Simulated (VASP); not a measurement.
# PbS (I4mm) in VASP: single point with PBE

Aim: the single point of PbS with PBE.

All numbers are computed with VASP 6.6.1; they aren't measurements. Logs are shortened: lines on timing, memory, paths and dates and some standing lists are left out, and cuts for length are marked.

## Step 1: The cell of the first run

Symmetry: I4mm, No. 107, tetragonal system. Conventional cell: a = 4.194 Å, b = 4.194 Å, c = 5.931 Å, α = 90.00°, β = 90.00°, γ = 90.00°. Within 3.8 Å of Pb (site symmetry 4mm) lie 6 S at 2.87 to 3.06 Å. Within 3.8 Å of S (site symmetry 4mm) lie 6 Pb at 2.87 to 3.06 Å.

## Step 2: Single point, PBE (atoms moved along zone-centre mode 4 (T1u 72 cm^-1) by -1 zero-point amplitudes)

Contents of INCAR:

```
PREC = Accurate
ENCUT = 520
EDIFF = 1E-6
ISMEAR = 0
SIGMA = 0.01
LREAL = False
LASPH = True
NELM = 80
ALGO = Normal
ISIF = 2
LWAVE = False
LCHARG = False
GGA = PE
NBANDS = 17
```

Contents of KPOINTS:

```
regular mesh
0
Gamma
  10 10 10
```

Contents of POSCAR:

```
PbS
1.0
    0.0000000000      2.9657500000      2.9657500000
    2.9657500000      0.0000000000      2.9657500000
    2.9657500000      2.9657500000      0.0000000000
Pb S
1 1
Direct
   -0.0020675674      0.0020675674      0.0020675674
    0.5133609123      0.4866390877      0.4866390877
```

Potentials or basis: VASP PAW PBE potentials, release 64 (Pb_d, S).

On the command line:

```bash
$ cat potpaw_PBE.64/Pb_d/POTCAR potpaw_PBE.64/S/POTCAR > POTCAR
$ mpirun -np 1 vasp_std > vasp.out
```

OUTCAR:

```text
PREC = Accurate
   ENCUT = 520
   EDIFF = 1E-6
   ISMEAR = 0
   LREAL = False
   LASPH = True
   NELM = 80
   ISIF = 2
   GGA = PE

 ion  position               nearest neighbor table
   1  0.998  0.002  0.002-   2 2.87   2 2.97   2 2.97   2 2.97   2 2.97   2 3.06
   2  0.513  0.487  0.487-   1 2.87   1 2.97   1 2.97   1 2.97   1 2.97   1 3.06

  LATTYP: Found a face centered cubic cell.
 ALAT       =     5.9315000000

  Lattice vectors:

 A1 = (   0.0000000000,   2.9657500000,   2.9657500000)
 A2 = (   2.9657500000,   0.0000000000,   2.9657500000)
 A3 = (   2.9657500000,   2.9657500000,   0.0000000000)

Analysis of symmetry for initial positions (statically):
=====================================================================
 Subroutine PRICEL returns:
 Original cell was already a primitive cell.

 Routine SETGRP: Setting up the symmetry group for a
 face centered cubic supercell.

 Subroutine GETGRP returns: Found  8 space group operations
 (whereof  8 operations were pure point group operations)
 out of a pool of 48 trial point group operations.

The static configuration has the point symmetry C_4v.

Analysis of symmetry for dynamics (positions and initial velocities):
=====================================================================
 Subroutine PRICEL returns:
 Original cell was already a primitive cell.

 Routine SETGRP: Setting up the symmetry group for a
 face centered cubic supercell.

 Subroutine GETGRP returns: Found  8 space group operations
 (whereof  8 operations were pure point group operations)
 out of a pool of 48 trial point group operations.

The dynamic configuration has the point symmetry C_4v.

 Subroutine INISYM returns: Found  8 space group operations
 (whereof  8 operations are pure point group operations),
 and found     1 'primitive' translations

----------------------------------------------------------------------------------------

                                     Primitive cell

  volume of cell :      52.1715

  direct lattice vectors                    reciprocal lattice vectors
     0.000000000  2.965750000  2.965750000    -0.168591419  0.168591419  0.168591419
     2.965750000  0.000000000  2.965750000     0.168591419 -0.168591419  0.168591419
     2.965750000  2.965750000  0.000000000     0.168591419  0.168591419 -0.168591419

  length of vectors
     4.194203873  4.194203873  4.194203873     0.292008903  0.292008903  0.292008903

  position of ions in fractional coordinates (direct lattice)
     0.997932433  0.002067567  0.002067567
     0.513360912  0.486639088  0.486639088

  ion indices of the primitive-cell ions
   primitive index   ion index
                 1           1
                 2           2

----------------------------------------------------------------------------------------

 KPOINTS: regular mesh

Automatic generation of k-mesh.
 Grid dimensions read from file:
 generate k-points for:   10   10   10

 Generating k-lattice:

  Cartesian coordinates                     Fractional coordinates (reciprocal lattice)
    -0.016859142  0.016859142  0.016859142     0.100000000  0.000000000  0.000000000
     0.016859142 -0.016859142  0.016859142     0.000000000  0.100000000  0.000000000
     0.016859142  0.016859142 -0.016859142     0.000000000  0.000000000  0.100000000

  Length of vectors
     0.029200890  0.029200890  0.029200890

  Shift w.r.t. Gamma in fractional coordinates (k-lattice)
     0.000000000  0.000000000  0.000000000

 Subroutine IBZKPT returns following result:
 ===========================================

 Found    102 irreducible k-points:

 Following reciprocal coordinates:
            Coordinates               Weight
  0.000000  0.000000  0.000000      1.000000
  0.100000  0.000000  0.000000      8.000000
  0.200000  0.000000  0.000000      8.000000
  0.300000  0.000000  0.000000      8.000000
  0.400000  0.000000  0.000000      8.000000
  0.500000  0.000000  0.000000      4.000000
[... 16 lines left out ...]
 -0.100000  0.100000  0.000000      8.000000
  0.000000 -0.100000  0.100000      4.000000
 [... further k-points ...]
   k-points           NKPTS =    102   k-points in BZ     NKDIM =    102   number of bands    NBANDS=     17
   number of dos      NEDOS =    301   number of ions     NIONS =      2
   total plane-waves  NPLWV =  32768
   dimension x,y,z NGX =    32 NGY =   32 NGZ =   32
   dimension x,y,z NGXF=    64 NGYF=   64 NGZF=   64
   ions per type =               1   1
   NGX,Y,Z   is equivalent  to a cutoff of  12.68, 12.68, 12.68 a.u.
   NGXF,Y,Z  is equivalent  to a cutoff of  25.37, 25.37, 25.37 a.u.
 SYSTEM =  unknown system
   PREC   = accura    normal or accurate (medium, high low for compatibility)
   ISTART =      0    job   : 0-new  1-cont  2-samecut
   ICHARG =      2    charge: 1-file 2-atom 10-const
   ISPIN  =      1    spin polarized calculation?
   LNONCOLLINEAR =      F non collinear calculations
   LSORBIT =      F    spin-orbit coupling
   LASPH  =      T    aspherical Exc in radial PAW
   ENCUT  =  520.0 eV  38.22 Ry    6.18 a.u.   7.80  7.80  7.80*2*pi/ulx,y,z
   NELM   =     80;   NELMIN=  2; NELMDL= -5     # of ELM steps
   EDIFF  = 0.1E-05   stopping-criterion for ELM
   LREAL  =      F    real-space projection
   EDIFFG = 0.1E-04   stopping-criterion for IOM
   NSW    =      0    number of steps for IOM
   IBRION =     -1    ionic relax: 0-MD 1-quasi-New 2-CG
   NFREE  =      0    steps in history (QN), initial steepest desc. (CG)
   ISIF   =      2    stress and relaxation
   ISYM   =      2    0-nonsym 1-usesym 2-fastsym
   POTIM  = 0.5000    time-step for ionic-motion
   TEBEG  =    0.0;   TEEND  =   0.0 temperature during run
   PSTRESS=    0.0 pullay stress
   NELECT =      20.0000    total number of electrons
   NUPDOWN=      -1.0000    fix difference up-down
   EMIN   =  10.00;   EMAX   =-10.00  energy-range for DOS
   EFERMI =   0.00;   METHOD = LEGACY
   ISMEAR =     0;   SIGMA  =   0.01  broadening in eV -4-tet -1-fermi 0-gaus
   EFERMI_NEDOS =   21; number of points for ismear=-14 and -15
   IALGO  =     38    algorithm
   IMIX   =      4    mixing-type and parameters
     AMIX     =   0.40;   BMIX     =  1.00
     AMIX_MAG =   1.60;   BMIX_MAG =  1.00
  volume/ion in A,a.u.               =      26.09       176.04
  Fermi-wavevector in a.u.,A,eV,Ry     =   1.189251  2.247359 19.242973  1.414319
  Thomas-Fermi vector in A             =   2.325363
   LORBIT       =      0    0 simple, 1 ext, 2 COOP (PROOUT), +10 PAW based schemes
   GGA     = PE    functional components
   LHFCALC =     F    Hartree Fock is set to
   AEXX    =    0.0000 exact exchange contribution
   IVDW    =     0    specifies the selected vdW correction
   LEPSILON=     F    determine dielectric tensor
   LRPA    =     F    only Hartree local field effects (RPA)
 non-spin polarized calculation
 Gauss-broadening in eV      SIGMA  =   0.01
  energy-cutoff  :      520.00
  volume of cell :       52.17
 maximum number of plane-waves:      1422
   NGX = 15   NGY = 15   NGZ = 15

 number of electron      19.9999998 magnetization

 Free energy of the ion-electron system (eV)
  ---------------------------------------------------
  ext. energy  EPLUGINS =         0.00000000
  ---------------------------------------------------
  free energy    TOTEN  =        -8.75298848 eV

  energy without entropy =       -8.75298848  energy(sigma->0) =       -8.75298848

 E-fermi :   5.8422     XC(G=0):  -9.6804

 val. band max:        5.7805114613   @ k =   0.5000   0.0000   0.0000
 cond. band min:       6.2368242424   @ k =   0.5000   0.0000   0.0000
 fundamental gap:      0.4563127810
 Fermi energy:         5.8421804313

 k-point     1 :       0.0000    0.0000    0.0000
  band No.  band energies     occupation
      1     -10.9987      2.00000
      2     -10.9966      2.00000
      3     -10.9966      2.00000
      4     -10.9821      2.00000
      5     -10.9817      2.00000
      6      -7.7852      2.00000
[... 9 lines left out ...]
     16      12.6247      0.00000
     17      14.4828      0.00000

 k-point     2 :       0.1000    0.0000    0.0000
  band No.  band energies     occupation
      1     -10.9974      2.00000
      2     -10.9952      2.00000
      3     -10.9944      2.00000
      4     -10.9829      2.00000
      5     -10.9827      2.00000
      6      -7.6994      2.00000
[... 9 lines left out ...]
     16      12.8390      0.00000
     17      15.3145      0.00000

 k-point     3 :       0.2000    0.0000    0.0000
  band No.  band energies     occupation
      1     -10.9982      2.00000
      2     -10.9970      2.00000
      3     -10.9954      2.00000
      4     -10.9772      2.00000
      5     -10.9765      2.00000
      6      -7.4535      2.00000
[... 9 lines left out ...]
     16      13.3900      0.00000
     17      16.9400      0.00000

 k-point     4 :       0.3000    0.0000    0.0000
  band No.  band energies     occupation
      1     -11.0063      2.00000
      2     -11.0054      2.00000
      3     -10.9948      2.00000
      4     -10.9643      2.00000
      5     -10.9633      2.00000
      6      -7.0905      2.00000
[... 9 lines left out ...]
     16      14.2300      0.00000
     17      18.2079      0.00000

 k-point     5 :       0.4000    0.0000    0.0000
  band No.  band energies     occupation
      1     -11.0137      2.00000
      2     -11.0127      2.00000
      3     -10.9944      2.00000
      4     -10.9533      2.00000
      5     -10.9521      2.00000
      6      -6.7179      2.00000
[... 9 lines left out ...]
     16      15.2635      0.00000
     17      17.2970      0.00000

 k-point     6 :       0.5000    0.0000    0.0000
  band No.  band energies     occupation
      1     -11.0166      2.00000
      2     -11.0154      2.00000
      3     -10.9943      2.00000
      4     -10.9490      2.00000
      5     -10.9478      2.00000
      6      -6.5438      2.00000
[... 9 lines left out ...]
     16      15.9505      0.00000
     17      16.3884      0.00000

 k-point     7 :       0.1000    0.1000    0.0000
  band No.  band energies     occupation
      1     -10.9991      2.00000
      2     -10.9931      2.00000
      3     -10.9919      2.00000
      4     -10.9890      2.00000
      5     -10.9793      2.00000
      6      -7.6699      2.00000
[... 9 lines left out ...]
     16      13.3650      0.00000
     17      15.0890      0.00000

 k-point     8 :       0.0000    0.1000    0.1000
  band No.  band energies     occupation
      1     -11.0012      2.00000
      2     -10.9911      2.00000
      3     -10.9911      2.00000
      4     -10.9894      2.00000
      5     -10.9796      2.00000
      6      -7.6696      2.00000
[... 9 lines left out ...]
     16      13.3879      0.00000
     17      15.0651      0.00000
[... 203 lines left out ...]
      1     -11.0125      2.00000
      2     -11.0063      2.00000
      3     -10.9930      2.00000
      4     -10.9655      2.00000
      5     -10.9576      2.00000
      6      -6.8929      2.00000
[... 9 lines left out ...]
     16      15.5903      0.00000
     17      17.4050      0.00000

 k-point    20 :       0.0000   -0.3000    0.1000
  band No.  band energies     occupation
      1     -11.0124      2.00000
      2     -11.0067      2.00000
      3     -10.9922      2.00000
      4     -10.9645      2.00000
      5     -10.9591      2.00000
      6      -6.8933      2.00000
[... 9 lines left out ...]
     16      15.5996      0.00000
     17      17.4049      0.00000

 k-point    21 :      -0.2000    0.1000    0.0000
  band No.  band energies     occupation
      1     -11.0018      2.00000
      2     -10.9983      2.00000
      3     -10.9952      2.00000
      4     -10.9797      2.00000
      5     -10.9667      2.00000
      6      -7.2697      2.00000
[... 9 lines left out ...]
     16      14.5370      0.00000
     17      16.1577      0.00000

 k-point    22 :       0.0000   -0.2000    0.1000
  band No.  band energies     occupation
      1     -11.0019      2.00000
      2     -10.9988      2.00000
      3     -10.9939      2.00000
      4     -10.9789      2.00000
      5     -10.9682      2.00000
      6      -7.2702      2.00000
[... 9 lines left out ...]
     16      14.5473      0.00000
     17      16.1636      0.00000

 k-point    23 :      -0.1000    0.1000    0.0000
  band No.  band energies     occupation
      1     -10.9975      2.00000
      2     -10.9939      2.00000
      3     -10.9911      2.00000
      4     -10.9894      2.00000
      5     -10.9765      2.00000
      6      -7.5590      2.00000
[... 9 lines left out ...]
     16      13.6062      0.00000
     17      15.2446      0.00000

 k-point    24 :       0.0000   -0.1000    0.1000
  band No.  band energies     occupation
      1     -10.9971      2.00000
      2     -10.9940      2.00000
      3     -10.9910      2.00000
      4     -10.9890      2.00000
      5     -10.9774      2.00000
      6      -7.5592      2.00000
[... 9 lines left out ...]
     16      13.6159      0.00000
     17      15.2558      0.00000

 [... further k-points ...]

------------------------ aborting loop because EDIFF is reached ----------------------------------------

  FORCE on cell =-STRESS in cart. coord.  units (eV):
  Direction    XX          YY          ZZ          XY          YZ          ZX
  --------------------------------------------------------------------------------------
  -------------------------------------------------------------------------------------
  Total        0.8187729      0.7047908      0.7047908     -0.0000000      0.0000000      0.0000000
  in kB       25.1443495     21.6439831     21.6439831     -0.0000000      0.0000000      0.0000000
  external PRESSURE =      22.8107719 kB  Pullay stress =       0.0000000 kB

 VOLUME and BASIS-vectors are now :
 -----------------------------------------------------------------------------
  energy-cutoff  :      520.00
  volume of cell :       52.17
      direct lattice vectors                 reciprocal lattice vectors
     0.000000000  2.965750000  2.965750000    -0.168591419  0.168591419  0.168591419
     2.965750000  0.000000000  2.965750000     0.168591419 -0.168591419  0.168591419
     2.965750000  2.965750000  0.000000000     0.168591419  0.168591419 -0.168591419

 POSITION                                       TOTAL-FORCE (eV/Angst)
 -----------------------------------------------------------------------------------
      0.01226      2.96575      2.96575        -0.061774      0.000000      0.000000
      2.88650      2.96575      2.96575         0.061774      0.000000      0.000000
 -----------------------------------------------------------------------------------
    total drift:                               -0.000095      0.000000      0.000000

  FREE ENERGIE OF THE ION-ELECTRON SYSTEM (eV)
  ---------------------------------------------------
  free  energy   TOTEN  =        -8.7529884843 eV

  energy  without entropy=       -8.7529884843  energy(sigma->0) =       -8.75298848
```

It took 74 s on 1 thread of Intel Xeon Platinum 8259CL at 2.50GHz (Skylake/Cascade Lake), shared host; peak memory 0.23 GiB.

What came out:

```yaml
Free_energy: -8.7530 eV
Pressure: 2.3 GPa
Largest_force: 0.062 eV/Å
Band_gap_on_the_k_mesh: 0.46 eV
```

Forces in eV/Å, atoms in the order of the input:
```
Pb  -0.062  0.000  0.000
S    0.062  0.000  0.000
```

Stress tensor (GPa, compression positive):
```
2.51 0.00 0.00
0.00 2.16 0.00
0.00 0.00 2.16
```

Caveat: the cell differs from its parent crystal (atoms moved along zone-centre mode 4 (T1u 72 cm^-1) by -1 zero-point amplitudes); spin-orbit coupling is left out, which moves the levels of the heavy elements. A k mesh can miss the band edges.
